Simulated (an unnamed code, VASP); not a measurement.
# TaSe2: VASP beside the unnamed code

Aim: how closely do two programs agree when they are given the same cell, functional and k mesh? The two relaxations start from unlike cells of this crystal (the structure described is the unnamed code's start), so only their ends are compared.

Program: the unnamed code. Level of theory: plane waves, with VASP 6.6.1 beside it; BLYP. Results are calculated unless marked as measured.

## Step 1: The structure

The structure is hexagonal, space group P6_3/mmc (No. 194). Conventional cell: a = 3.430 Å, b = 3.430 Å, c = 12.710 Å, α = 90.00°, β = 90.00°, γ = 120.00°. Nearest to Ta lie 6 Se at 2.60 Å. Nearest to Se lie 3 Ta at 2.60 Å. Farther neighbours and most contacts between anions are not listed.

## Step 2: VASP: relaxation of cell and atoms, BLYP

The relaxed volume is the usual yardstick between codes: in a stiff, nearly cubic crystal its relative difference is about their pressure difference at one cell divided by the bulk modulus.

Lines of VASP's logs that name or quote its potential files are left out.

INCAR

```
SYSTEM = TaSe2
PREC = Accurate
ENCUT = 500
EDIFF = 1E-07
NELM = 120
ISMEAR = 1
SIGMA = 0.25
LREAL = .FALSE.
ALGO = Normal
GGA = B5
ALDAX = 1
AGGAX = 1
AGGAC = 1
ALDAC = 0
NBANDS = 29
LASPH = .TRUE.
LORBIT = 11
LWAVE = .FALSE.
LCHARG = .FALSE.
ISIF = 3
IBRION = 2
NSW = 80
EDIFFG = -0.005
GGA_COMPAT = .FALSE.
NELMIN = 4
KPAR = 2
```

POSCAR

```
TaSe2
1.0
    3.5610032099      0.0000000000      0.0000000000
   -1.7805016049      3.0839190938      0.0000000000
    0.0000000000      0.0000000000     17.4554400027
Ta Se
2 4
Direct
    0.0000000000      0.0000000000      0.2500000000
    0.0000000000      0.0000000000      0.7500000000
    0.3333332772      0.6666665545      0.1538716311
    0.6666667228      0.3333334455      0.6538716311
    0.3333332772      0.6666665545      0.3461283689
    0.6666667228      0.3333334455      0.8461283689
```

KPOINTS

```
Automatic mesh
0
Gamma
12 12 4
0 0 0
```

The projector-augmented-wave data sets are Ta_pv and Se (PBE family, release 64).

Run with:

```bash
> mpirun -np 2 vasp_std
```

Numbers of over 12 decimals in the logs are rounded to 6 here.

The program printed:

```text
[banner, memory and clock lines left out]
running    2 mpi-ranks, on    1 nodes
 distrk:  each k-point on    1 cores,    2 groups
 distr:  one band on    1 cores,    1 groups

 POSCAR found type information on POSCAR TaSe
 POSCAR found :  2 types and       6 ions
|                                                                             |
|               ----> ADVICE to this user running VASP <----                  |
|                                                                             |
|     You enforced a specific xc type in the INCAR file but a different       |
|     [... a line on the potential file left out ...]
|     I HOPE YOU KNOW WHAT YOU ARE DOING!                                     |
|                                                                             |

 LDA part: xc-table for (Slater(with rela. corr.)+VWN5), standard interpolation
 POSCAR, INCAR and KPOINTS ok, starting setup
 FFT: planning ... GRIDC
 FFT: planning ... GRID_SOFT
 FFT: planning ... GRID
 WAVECAR not read
 entering main loop
       N       E                     dE             d eps       ncg     rms          rms(c)
DAV:   1     0.329873594165E+03    0.32987E+03   -0.21854E+04  3746   0.133E+03
DAV:   2    -0.164561316969E+02   -0.34633E+03   -0.33651E+03  4147   0.296E+02
DAV:   3    -0.400800019180E+02   -0.23624E+02   -0.23301E+02  4130   0.720E+01
DAV:   4    -0.407532134855E+02   -0.67321E+00   -0.66750E+00  4410   0.121E+01
DAV:   5    -0.407694957960E+02   -0.16282E-01   -0.16256E-01  4474   0.177E+00    0.184E+01
DAV:   6    -0.378682641728E+02    0.29012E+01   -0.16602E+01  4177   0.185E+01    0.846E+00
DAV:   7    -0.376587914107E+02    0.20947E+00   -0.25516E+00  4209   0.667E+00    0.380E+00
DAV:   8    -0.376104486168E+02    0.48343E-01   -0.26885E-01  4324   0.292E+00    0.611E-01
DAV:   9    -0.376098195036E+02    0.62911E-03   -0.23352E-02  4491   0.704E-01    0.243E-01
DAV:  10    -0.376094244741E+02    0.39503E-03   -0.83801E-03  4580   0.476E-01    0.107E-01
DAV:  11    -0.376092904570E+02    0.13402E-03   -0.12693E-03  4542   0.181E-01    0.485E-02
DAV:  12    -0.376092795370E+02    0.10920E-04   -0.42399E-04  4387   0.873E-02    0.299E-02
DAV:  13    -0.376092620970E+02    0.17440E-04   -0.10492E-04  4522   0.535E-02    0.757E-03
DAV:  14    -0.376092619714E+02    0.12558E-06   -0.86091E-06  3920   0.132E-02    0.389E-03
DAV:  15    -0.376092613401E+02    0.63134E-06   -0.15133E-06  3962   0.501E-03    0.921E-04
DAV:  16    -0.376092615352E+02   -0.19507E-06   -0.10191E-07  2594   0.179E-03    0.580E-04
DAV:  17    -0.376092614984E+02    0.36753E-07   -0.82310E-08  2511   0.139E-03
   1 F= -.37609261E+02 E0= -.37599870E+02  d E =-.376093E+02
[... from here on, the cycles between the ionic steps are left out ...]
   2 F= -.37609284E+02 E0= -.37599881E+02  d E =-.220346E-04
   3 F= -.37609287E+02 E0= -.37599887E+02  d E =-.253666E-04
  22 F= -.37613015E+02 E0= -.37603777E+02  d E =-.106454E-02
  23 F= -.37613838E+02 E0= -.37604581E+02  d E =-.188726E-02
  24 F= -.37614788E+02 E0= -.37605496E+02  d E =-.283812E-02
  25 F= -.37614652E+02 E0= -.37605302E+02  d E =-.270146E-02
  26 F= -.37614970E+02 E0= -.37605605E+02  d E =-.318635E-03
 ZBRENT: can't locate minimum, use default step
 trial-energy change:   -0.000319  1 .order   -0.000371   -0.000415   -0.000326
 step:   0.6425(harm=  0.7477)  dis= 0.02802  next Energy=   -37.615618 (dE=-0.966E-03)
 bond charge predicted
       N       E                     dE             d eps       ncg     rms          rms(c)
DAV:   1    -0.376638596886E+02   -0.48889E-01   -0.39537E+00  3431   0.102E+01    0.119E+00
DAV:   2    -0.376256894179E+02    0.38170E-01   -0.22640E-01  3459   0.275E+00    0.531E-01
DAV:   3    -0.376196559771E+02    0.60334E-02   -0.16231E-02  3560   0.669E-01    0.311E-01
DAV:   4    -0.376167789646E+02    0.28770E-02   -0.78807E-03  3458   0.411E-01    0.126E-01
DAV:   5    -0.376142246366E+02    0.25543E-02   -0.31807E-03  3801   0.342E-01    0.787E-02
DAV:   6    -0.376159254791E+02   -0.17008E-02   -0.10733E-03  3381   0.186E-01    0.254E-02
DAV:   7    -0.376173482248E+02   -0.14227E-02   -0.88750E-04  3714   0.132E-01    0.148E-02
DAV:   8    -0.376154437723E+02    0.19045E-02   -0.35619E-03  3644   0.183E-01    0.164E-02
DAV:   9    -0.376154661499E+02   -0.22378E-04   -0.95710E-05  3722   0.445E-02    0.521E-03
DAV:  10    -0.376154344503E+02    0.31700E-04   -0.81597E-05  3536   0.355E-02    0.255E-03
DAV:  11    -0.376154344182E+02    0.32092E-07   -0.35655E-06  3875   0.880E-03    0.141E-03
DAV:  12    -0.376154345248E+02   -0.10657E-06   -0.23183E-07  2851   0.332E-03    0.425E-04
DAV:  13    -0.376154345436E+02   -0.18854E-07   -0.16525E-06  2965   0.562E-03    0.188E-04
DAV:  14    -0.376154348029E+02   -0.25930E-06   -0.22451E-08  2589   0.787E-04    0.830E-05
DAV:  15    -0.376154345022E+02    0.30072E-06   -0.42145E-07  2820   0.290E-03    0.344E-05
DAV:  16    -0.376154348177E+02   -0.31549E-06   -0.43886E-07  2775   0.290E-03    0.183E-05
DAV:  17    -0.376154348245E+02   -0.68039E-08   -0.20215E-09  2188   0.198E-04
  27 F= -.37615435E+02 E0= -.37606023E+02  d E =-.782993E-03
 curvature: -31.10 expect dE=-0.500E-03 dE for cont linesearch -0.409E-04
 trial: gam= 0.00000 g(F)=  0.282E-05 g(S)=  0.133E-04 ort = 0.540E-03 (trialstep = 0.257E+00)
 search vector abs. value=  0.161E-04
 reached required accuracy - stopping structural energy minimisation
```

OUTCAR, selected parts (step 2):

```text
ion  position               nearest neighbor table
   1  0.000  0.000  0.250-   3 2.65   5 2.65   3 2.65   5 2.65   3 2.65   5 2.65
   2  0.000  0.000  0.750-   4 2.65   6 2.65   4 2.65   6 2.65   4 2.65   6 2.65
   3  0.333  0.667  0.154-   1 2.65   1 2.65   1 2.65
   4  0.667  0.333  0.654-   2 2.65   2 2.65   2 2.65
   5  0.333  0.667  0.346-   1 2.65   1 2.65   1 2.65
   6  0.667  0.333  0.846-   2 2.65   2 2.65   2 2.65

  LATTYP: Found a hexagonal cell.
 ALAT       =     3.5610032099
 C/A-ratio  =     4.9018321450

 Subroutine GETGRP returns: Found 24 space group operations
 (whereof 12 operations were pure point group operations)

The static configuration has the point symmetry D_3d.
 The point group associated with its full space group is D_6h.

 Found     57 irreducible k-points:

   k-points           NKPTS =     57   k-points in BZ     NKDIM =     57   number of bands    NBANDS=     29

   dimension x,y,z NGX =    28 NGY =   28 NGZ =  128
   dimension x,y,z NGXF=    56 NGYF=   56 NGZF=  256

   ENCUT  =  500.0 eV  36.75 Ry    6.06 a.u.   6.49  6.49 31.83*2*pi/ulx,y,z

   NELECT =      46.0000    total number of electrons

 k-points in reciprocal lattice and weights: Automatic mesh
   0.00000000  0.00000000  0.00000000       0.002
   0.08333333  0.00000000  0.00000000       0.010
   0.16666667  0.00000000  0.00000000       0.010
   0.25000000  0.00000000  0.00000000       0.010
   0.33333333  0.00000000  0.00000000       0.010
   0.41666667  0.00000000  0.00000000       0.010
   0.50000000  0.00000000  0.00000000       0.005
   0.08333333  0.08333333  0.00000000       0.010
   0.16666667  0.08333333  0.00000000       0.021
[...]
0.33333333  0.25000000  0.50000000       0.021
   0.33333333  0.33333333  0.50000000       0.003

 average (electrostatic) potential at core
       1 -43.0007       2 -43.0007       3 -57.3282       4 -57.3282       5 -57.3282
       6 -57.3282

 E-fermi :   0.6935

 k-point     1 :       0.0000    0.0000    0.0000
  band No.  band energies     occupation
    ...
     18      -0.7029      2.00000
     19      -0.3821      2.00000
     20      -0.3821      2.00000
     21      -0.3820      2.00000
     22      -0.3820      2.00000
     23       1.4100     -0.00039
     24       1.4568     -0.00014
     25       3.5588     -0.00000
     26       3.5588     -0.00000
     27       3.5590     -0.00000
    ...

 k-point     2 :       0.0833    0.0000    0.0000
  band No.  band energies     occupation
    ...
     18      -1.0086      2.00000
     19      -0.5211      2.00000
     20      -0.5211      2.00000
     21      -0.2771      2.00000
     22      -0.2559      2.00000
     23       1.3366     -0.00166
     24       1.3707     -0.00087
     25       3.3996     -0.00000
     26       3.4190     -0.00000
     27       3.4346     -0.00000
    ...

 k-point     3 :       0.1667    0.0000    0.0000
  band No.  band energies     occupation
    ...
     18      -1.0904      2.00000
     19      -0.8509      2.00000
     20      -0.8509      2.00000
     21      -0.3067      2.00000
     22      -0.2809      2.00000
     23       1.0697     -0.05486
     24       1.0819     -0.05042
     25       3.1657     -0.00000
     26       3.2590     -0.00000
     27       3.3499     -0.00000
    ...

  Total       -0.0286488     -0.0286488      0.0028360     -0.0000000      0.0000000      0.0000000
  in kB       -0.2095636     -0.2095636      0.0207451     -0.0000000      0.0000000      0.0000000
  external PRESSURE =      -0.1327941 kB  Pullay stress =       0.0000000 kB

  energy-cutoff  :      500.00
  volume of cell :      219.03
      direct lattice vectors                 reciprocal lattice vectors
     3.561787349 -0.000000000 -0.000000000     0.280757918  0.162095667  0.000000000
    -1.780893674  3.084598178  0.000000000     0.000000000  0.324191335  0.000000000
    -0.000000000 -0.000000000 19.935838527     0.000000000 -0.000000000  0.050160920

 POSITION                                       TOTAL-FORCE (eV/Angst)
 -----------------------------------------------------------------------------------
     -0.00000     -0.00000      4.98396         0.000000      0.000000      0.000000
     -0.00000     -0.00000     14.95188         0.000000      0.000000     -0.000000
     -0.00000      2.05640      3.30620        -0.000000      0.000000     -0.003826
      1.78089      1.02820     13.27412         0.000000     -0.000000     -0.003826
     -0.00000      2.05640      6.66172        -0.000000      0.000000      0.003826
      1.78089      1.02820     16.62964         0.000000     -0.000000      0.003826
 -----------------------------------------------------------------------------------
    total drift:                               -0.000000     -0.000000      0.000000

  FREE ENERGIE OF THE ION-ELECTRON SYSTEM (eV)
  ---------------------------------------------------
  free  energy   TOTEN  =       -37.6154348245 eV

  energy  without entropy=      -37.5871990572  energy(sigma->0) =      -37.60602290

 reached required accuracy - stopping structural energy minimisation

 total charge
# of ion       s       p       d       tot
------------------------------------------
    1        0.274   6.147   2.251   8.672
    2        0.274   6.147   2.251   8.672
    3        1.478   2.366   0.044   3.887
    4        1.478   2.366   0.044   3.887
    5        1.478   2.366   0.044   3.887
    6        1.478   2.366   0.044   3.887
--------------------------------------------------
tot          6.461  21.757   4.677  32.894

[... 3 further parts left out ...]
```

CONTCAR:

```
TaSe2
   1.00000000000000
     3.5617873488000957   -0.0000000000000012   -0.0000000000000000
    -1.7808936743500334    3.0845981779381577    0.0000000000000000
    -0.0000000000000000   -0.0000000000000000   19.9358385265035878
  Ta              Se
     2     4
Direct
     0.0000000000000000    0.0000000000000000    0.2500000000000000
     0.0000000000000000    0.0000000000000000    0.7500000000000000
     0.3333332771999977    0.6666665544999972    0.1658418352498216
     0.6666667228000023    0.3333334455000028    0.6658418352498215
     0.3333332771999977    0.6666665544999972    0.3341581647501784
     0.6666667228000023    0.3333334455000028    0.8341581647501783
```

After so large a change of volume the plane waves of the start cell no longer fit, so the final stress carries a basis-set error. The run keeps the 24 symmetry operations of its start, so it cannot find a distortion of lower symmetry.

(Part 1 of 2 ends here.)

[Lines on the potential files, build, host, timing and source positions are cut from VASP's logs without a mark.]

[Logs are printed without paths, hosts, clocks, repeated set-up lines and the standing remarks that a program may print on its own settings, such as how far it seeks lower states.]

[Hosts, paths, dates, database ids (printed as entryN), source tags and the programs' standing remarks are cut or masked in the printed files.]

[VASP runs that did not converge can be left out without a line of their own.]
